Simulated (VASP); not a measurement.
# Ca3GeN (Pm-3m) in VASP: further runs

Runs on Ca3GeN. Level: PBEsol. Tasks: single point.

Everything below comes from runs of VASP 6.6.1. Logs are shortened: lines on timing, memory, paths and dates and some standing lists are left out, and cuts for length are marked.

## 1. The cell of the first run

It takes space group Pm-3m (No. 221, cubic). The conventional cell has a = 4.948 Å, b = 4.948 Å, c = 4.948 Å, α = 90.00°, β = 90.00°, γ = 90.00°. Ca (site symmetry 4/mmm) has 2 N at 2.47 Å within 3.3 Å. Ge (site symmetry m-3m) has 12 Ca at 3.50 Å and 8 N at 4.28 Å within 4.6 Å. Within 3.3 Å of N (site symmetry m-3m) lie 6 Ca at 2.47 Å.

## 2. Single point, PBEsol (strain +0.040 along x and y, +0.040 along z)

INCAR

```
SYSTEM = Ca3GeN
ALGO = Normal
EDIFF = 1E-6
ENCUT = 520
GGA = PS
ISIF = 2
ISMEAR = 0
LASPH = .TRUE.
LCHARG = .TRUE.
LELF = .TRUE.
LREAL = .FALSE.
LVHAR = .TRUE.
LWAVE = .FALSE.
NBANDS = 32
NELM = 80
PREC = Accurate
SIGMA = 0.15
```

KPOINTS

```
k-points
0
G
  10 10 10
  0 0 0
```

POSCAR

```
Ca3GeN
1.0
    4.9475920000      0.0000000000      0.0000000000
    0.0000000000      4.9475920000      0.0000000000
    0.0000000000      0.0000000000      4.9475920000
Ca Ge N
3 1 1
Direct
    0.0000000000      0.5000000000      0.5000000000
    0.5000000000      0.0000000000      0.5000000000
    0.5000000000      0.5000000000      0.0000000000
    0.0000000000      0.0000000000      0.0000000000
    0.5000000000      0.5000000000      0.5000000000
```

Potentials or basis: VASP PAW PBE potentials, release 64 (Ca_sv, Ge_d, N).

The run is started by

```console
> cat potpaw_PBE.64/Ca_sv/POTCAR potpaw_PBE.64/Ge_d/POTCAR potpaw_PBE.64/N/POTCAR > POTCAR
> mpirun -np 1 vasp_std > vasp.out
```

OUTCAR:

```text
SYSTEM = Ca3GeN
   EDIFF = 1E-6
   ENCUT = 520
   GGA = PS
   ISIF = 2
   ISMEAR = 0
   LASPH = .TRUE.
   LREAL = .FALSE.
   NELM = 80
   PREC = Accurate

 ion  position               nearest neighbor table
   1  0.000  0.500  0.500-   5 2.47   5 2.47
   2  0.500  0.000  0.500-   5 2.47   5 2.47
   3  0.500  0.500  0.000-   5 2.47   5 2.47
   4  0.000  0.000  0.000-
   5  0.500  0.500  0.500-   1 2.47   2 2.47   3 2.47   3 2.47   2 2.47   1 2.47

  LATTYP: Found a simple cubic cell.
 ALAT       =     4.9475920000

  Lattice vectors:

 A1 = (   4.9475920000,   0.0000000000,   0.0000000000)
 A2 = (   0.0000000000,   4.9475920000,   0.0000000000)
 A3 = (   0.0000000000,   0.0000000000,   4.9475920000)

Analysis of symmetry for initial positions (statically):
=====================================================================
 Subroutine PRICEL returns:
 Original cell was already a primitive cell.

 Routine SETGRP: Setting up the symmetry group for a
 simple cubic supercell.

 Subroutine GETGRP returns: Found 48 space group operations
 (whereof 48 operations were pure point group operations)
 out of a pool of 48 trial point group operations.

The static configuration has the point symmetry O_h .

Analysis of symmetry for dynamics (positions and initial velocities):
=====================================================================
 Subroutine PRICEL returns:
 Original cell was already a primitive cell.

 Routine SETGRP: Setting up the symmetry group for a
 simple cubic supercell.

 Subroutine GETGRP returns: Found 48 space group operations
 (whereof 48 operations were pure point group operations)
 out of a pool of 48 trial point group operations.

The dynamic configuration has the point symmetry O_h .

 Subroutine INISYM returns: Found 48 space group operations
 (whereof 48 operations are pure point group operations),
 and found     1 'primitive' translations

----------------------------------------------------------------------------------------

                                     Primitive cell

  volume of cell :     121.1105

  direct lattice vectors                    reciprocal lattice vectors
     4.947592000  0.000000000  0.000000000     0.202118526  0.000000000  0.000000000
     0.000000000  4.947592000  0.000000000     0.000000000  0.202118526  0.000000000
     0.000000000  0.000000000  4.947592000     0.000000000  0.000000000  0.202118526

  length of vectors
     4.947592000  4.947592000  4.947592000     0.202118526  0.202118526  0.202118526

  position of ions in fractional coordinates (direct lattice)
     0.000000000  0.500000000  0.500000000
     0.500000000  0.000000000  0.500000000
     0.500000000  0.500000000  0.000000000
     0.000000000  0.000000000  0.000000000
     0.500000000  0.500000000  0.500000000

  ion indices of the primitive-cell ions
   primitive index   ion index
                 1           1
                 2           2
                 3           3
                 4           4
                 5           5

----------------------------------------------------------------------------------------

 KPOINTS: k-points

Automatic generation of k-mesh.
 Grid dimensions read from file:
 generate k-points for:   10   10   10

 Generating k-lattice:

  Cartesian coordinates                     Fractional coordinates (reciprocal lattice)
     0.020211853  0.000000000  0.000000000     0.100000000  0.000000000  0.000000000
     0.000000000  0.020211853  0.000000000     0.000000000  0.100000000  0.000000000
     0.000000000  0.000000000  0.020211853     0.000000000  0.000000000  0.100000000

  Length of vectors
     0.020211853  0.020211853  0.020211853

  Shift w.r.t. Gamma in fractional coordinates (k-lattice)
     0.000000000  0.000000000  0.000000000

 Subroutine IBZKPT returns following result:
 ===========================================

 Found     56 irreducible k-points:

 Following reciprocal coordinates:
            Coordinates               Weight
  0.000000  0.000000  0.000000      1.000000
  0.100000  0.000000  0.000000      6.000000
  0.200000  0.000000  0.000000      6.000000
  0.300000  0.000000  0.000000      6.000000
  0.400000  0.000000  0.000000      6.000000
  0.500000  0.000000  0.000000      3.000000
[... 16 lines left out ...]
  0.200000  0.100000  0.100000     24.000000
  0.300000  0.100000  0.100000     24.000000
 [... further k-points ...]
   k-points           NKPTS =     56   k-points in BZ     NKDIM =     56   number of bands    NBANDS=     32
   number of dos      NEDOS =    301   number of ions     NIONS =      5
   total plane-waves  NPLWV =  64000
   dimension x,y,z NGX =    40 NGY =   40 NGZ =   40
   dimension x,y,z NGXF=    80 NGYF=   80 NGZF=   80
   ions per type =               3   1   1
   NGX,Y,Z   is equivalent  to a cutoff of  13.44, 13.44, 13.44 a.u.
   NGXF,Y,Z  is equivalent  to a cutoff of  26.88, 26.88, 26.88 a.u.
 SYSTEM =  Ca3GeN
   PREC   = accura    normal or accurate (medium, high low for compatibility)
   ISTART =      0    job   : 0-new  1-cont  2-samecut
   ICHARG =      2    charge: 1-file 2-atom 10-const
   ISPIN  =      1    spin polarized calculation?
   LNONCOLLINEAR =      F non collinear calculations
   LSORBIT =      F    spin-orbit coupling
   LASPH  =      T    aspherical Exc in radial PAW
   ENCUT  =  520.0 eV  38.22 Ry    6.18 a.u.   9.20  9.20  9.20*2*pi/ulx,y,z
   NELM   =     80;   NELMIN=  2; NELMDL= -5     # of ELM steps
   EDIFF  = 0.1E-05   stopping-criterion for ELM
   LREAL  =      F    real-space projection
   EDIFFG = 0.1E-04   stopping-criterion for IOM
   NSW    =      0    number of steps for IOM
   IBRION =     -1    ionic relax: 0-MD 1-quasi-New 2-CG
   NFREE  =      0    steps in history (QN), initial steepest desc. (CG)
   ISIF   =      2    stress and relaxation
   ISYM   =      2    0-nonsym 1-usesym 2-fastsym
   POTIM  = 0.5000    time-step for ionic-motion
   TEBEG  =    0.0;   TEEND  =   0.0 temperature during run
   PSTRESS=    0.0 pullay stress
   NELECT =      49.0000    total number of electrons
   NUPDOWN=      -1.0000    fix difference up-down
   EMIN   =  10.00;   EMAX   =-10.00  energy-range for DOS
   EFERMI =   0.00;   METHOD = LEGACY
   ISMEAR =     0;   SIGMA  =   0.15  broadening in eV -4-tet -1-fermi 0-gaus
   EFERMI_NEDOS =   21; number of points for ismear=-14 and -15
   IALGO  =     38    algorithm
   IMIX   =      4    mixing-type and parameters
     AMIX     =   0.40;   BMIX     =  1.00
     AMIX_MAG =   1.60;   BMIX_MAG =  1.00
  volume/ion in A,a.u.               =      24.22       163.46
  Fermi-wavevector in a.u.,A,eV,Ry     =   1.210820  2.288118 19.947304  1.466085
  Thomas-Fermi vector in A             =   2.346355
   LORBIT       =      0    0 simple, 1 ext, 2 COOP (PROOUT), +10 PAW based schemes
   GGA     = PS    functional components
   LHFCALC =     F    Hartree Fock is set to
   AEXX    =    0.0000 exact exchange contribution
   IVDW    =     0    specifies the selected vdW correction
   LEPSILON=     F    determine dielectric tensor
   LRPA    =     F    only Hartree local field effects (RPA)
 non-spin polarized calculation
 Gauss-broadening in eV      SIGMA  =   0.15
  energy-cutoff  :      520.00
  volume of cell :      121.11
 maximum number of plane-waves:      3282
 NGX is ok and might be reduce to    40
   NGX = 19   NGY = 19   NGZ = 19

 number of electron      49.0000001 magnetization

 Free energy of the ion-electron system (eV)
  ---------------------------------------------------
  ext. energy  EPLUGINS =         0.00000000
  ---------------------------------------------------
  free energy    TOTEN  =       -23.69710458 eV

  energy without entropy =      -23.64804880  energy(sigma->0) =      -23.67257669

 E-fermi :   2.5546     XC(G=0):  -9.3190

 val. band max:        2.5501416660   @ k =   0.3000   0.2000   0.1000
 cond. band min:       2.5557936574   @ k =   0.5000   0.1000   0.0000
 fundamental gap:      0.0056519914
 Fermi energy:         2.5546034241

 k-point     1 :       0.0000    0.0000    0.0000
  band No.  band energies     occupation
      1     -37.3825      2.00000
      2     -37.3190      2.00000
      3     -37.3190      2.00000
      4     -20.7142      2.00000
      5     -20.7142      2.00000
      6     -20.7142      2.00000
[... 24 lines left out ...]
     31       4.6671      0.00000
     32       7.2538      0.00000

 k-point     2 :       0.1000    0.0000    0.0000
  band No.  band energies     occupation
      1     -37.3811      2.00000
      2     -37.3204      2.00000
      3     -37.3190      2.00000
      4     -20.7143      2.00000
      5     -20.7143      2.00000
      6     -20.7142      2.00000
[... 24 lines left out ...]
     31       4.8998      0.00000
     32       7.1825      0.00000

 k-point     3 :       0.2000    0.0000    0.0000
  band No.  band energies     occupation
      1     -37.3771      2.00000
      2     -37.3243      2.00000
      3     -37.3190      2.00000
      4     -20.7145      2.00000
      5     -20.7145      2.00000
      6     -20.7142      2.00000
[... 24 lines left out ...]
     31       5.6850      0.00000
     32       6.9898      0.00000

 k-point     4 :       0.3000    0.0000    0.0000
  band No.  band energies     occupation
      1     -37.3712      2.00000
      2     -37.3301      2.00000
      3     -37.3189      2.00000
      4     -20.7147      2.00000
      5     -20.7147      2.00000
      6     -20.7142      2.00000
[... 654 lines left out ...]
     31       5.6695      0.00000
     32       7.1889      0.00000

 k-point    23 :       0.2000    0.1000    0.1000
  band No.  band energies     occupation
      1     -37.3746      2.00000
      2     -37.3247      2.00000
      3     -37.3209      2.00000
      4     -20.7145      2.00000
      5     -20.7145      2.00000
      6     -20.7144      2.00000
[... 24 lines left out ...]
     31       6.1319      0.00000
     32       7.1152      0.00000

 k-point    24 :       0.3000    0.1000    0.1000
  band No.  band energies     occupation
      1     -37.3689      2.00000
      2     -37.3303      2.00000
      3     -37.3209      2.00000
      4     -20.7147      2.00000
      5     -20.7147      2.00000
      6     -20.7144      2.00000
[... 24 lines left out ...]
     31       6.3802      0.00000
     32       7.0463      0.00000

 [... further k-points ...]

------------------------ aborting loop because EDIFF is reached ----------------------------------------

  FORCE on cell =-STRESS in cart. coord.  units (eV):
  Direction    XX          YY          ZZ          XY          YZ          ZX
  --------------------------------------------------------------------------------------
  -------------------------------------------------------------------------------------
  Total       -4.1156093     -4.1156093     -4.1156093      0.0000000      0.0000000     -0.0000000
  in kB      -54.4456378    -54.4456378    -54.4456378      0.0000000      0.0000000     -0.0000000
  external PRESSURE =     -54.4456378 kB  Pullay stress =       0.0000000 kB

 VOLUME and BASIS-vectors are now :
 -----------------------------------------------------------------------------
  energy-cutoff  :      520.00
  volume of cell :      121.11
      direct lattice vectors                 reciprocal lattice vectors
     4.947592000  0.000000000  0.000000000     0.202118526  0.000000000  0.000000000
     0.000000000  4.947592000  0.000000000     0.000000000  0.202118526  0.000000000
     0.000000000  0.000000000  4.947592000     0.000000000  0.000000000  0.202118526

 POSITION                                       TOTAL-FORCE (eV/Angst)
 -----------------------------------------------------------------------------------
      0.00000      2.47380      2.47380         0.000000      0.000000      0.000000
      2.47380      0.00000      2.47380         0.000000      0.000000      0.000000
      2.47380      2.47380      0.00000         0.000000      0.000000      0.000000
      0.00000      0.00000      0.00000         0.000000      0.000000      0.000000
      2.47380      2.47380      2.47380         0.000000      0.000000      0.000000
 -----------------------------------------------------------------------------------
    total drift:                               -0.000000      0.000000     -0.000000

  FREE ENERGIE OF THE ION-ELECTRON SYSTEM (eV)
  ---------------------------------------------------
  free  energy   TOTEN  =       -23.6971045769 eV

  energy  without entropy=      -23.6480487967  energy(sigma->0) =      -23.67257669
```

It took 3.3 min on 1 thread of Intel Xeon Platinum 8124M at 3.00GHz (Skylake/Cascade Lake), shared host; peak memory 0.37 GiB.

Results:

* Free energy: -23.6971 eV
* Pressure: -5.4 GPa
* Band gap on the k mesh: zero (an odd number of electrons rules out a gap without spin polarisation)

Caveat: the cell differs from its parent crystal (strain +0.040 along x and y, +0.040 along z); the cell stands under tension; the PAW data sets were made with another functional, which shifts forces and pressure a little.

## 3. Single point, PBEsol (strain +0.080 along x and y, +0.080 along z)

INCAR

```
SYSTEM = Ca3GeN
  PREC = Accurate
  ENCUT = 520
  EDIFF = 1E-7
  ISMEAR = 0
  SIGMA = 0.15
  LREAL = .False.
  LASPH = .True.
  NELM = 80
  ALGO = Normal
  ISIF = 2
  LWAVE = .False.
  LCHARG = .False.
  GGA = PS
  NBANDS = 32
```

KPOINTS

```
regular mesh
0
Gamma
  10 10 10
  0 0 0
```

POSCAR: that of step 2 with these lines changed.

```diff
@@ -2,5 +2,5 @@
 1.0
-    4.9475920000      0.0000000000      0.0000000000
-    0.0000000000      4.9475920000      0.0000000000
-    0.0000000000      0.0000000000      4.9475920000
+    5.1378840000      0.0000000000      0.0000000000
+    0.0000000000      5.1378840000      0.0000000000
+    0.0000000000      0.0000000000      5.1378840000
 Ca Ge N
```

Potentials or basis: VASP PAW PBE potentials, release 64 (Ca_sv, Ge_d, N).

The run is started by

```console
> cat potpaw_PBE.64/Ca_sv/POTCAR potpaw_PBE.64/Ge_d/POTCAR potpaw_PBE.64/N/POTCAR > POTCAR
> mpirun -np 1 vasp_std > vasp.out
```

It took 3.8 min on 1 thread of Intel Xeon Platinum 8124M at 3.00GHz (Skylake/Cascade Lake), shared host; peak memory 0.4 GiB.

It converged, with:

```yaml
Free_energy: -23.0570 eV
Pressure: -8.5 GPa
Band_gap_on_the_k_mesh: zero (an odd number of electrons rules out a gap without spin polarisation)
```

Levels at points of the mesh, in eV from the Fermi level:
```tsv
k point	band 23	band 24	band 25	band 26	band 27	band 28
(0.00, 0.00, 0.00)	0.81	0.81	0.81	1.06	1.09	1.09
(0.50, 0.00, 0.00)	-0.89	0.00	0.00	2.01	2.22	2.50
(0.50, 0.50, 0.00)	-0.60	-0.60	-0.04	2.25	2.97	2.97
(0.50, 0.50, 0.50)	-0.75	-0.75	-0.75	2.35	2.35	2.35
```

Caveat: the cell differs from its parent crystal (strain +0.080 along x and y, +0.080 along z); the cell stands under tension; the PAW data sets were made with another functional, which shifts forces and pressure a little.
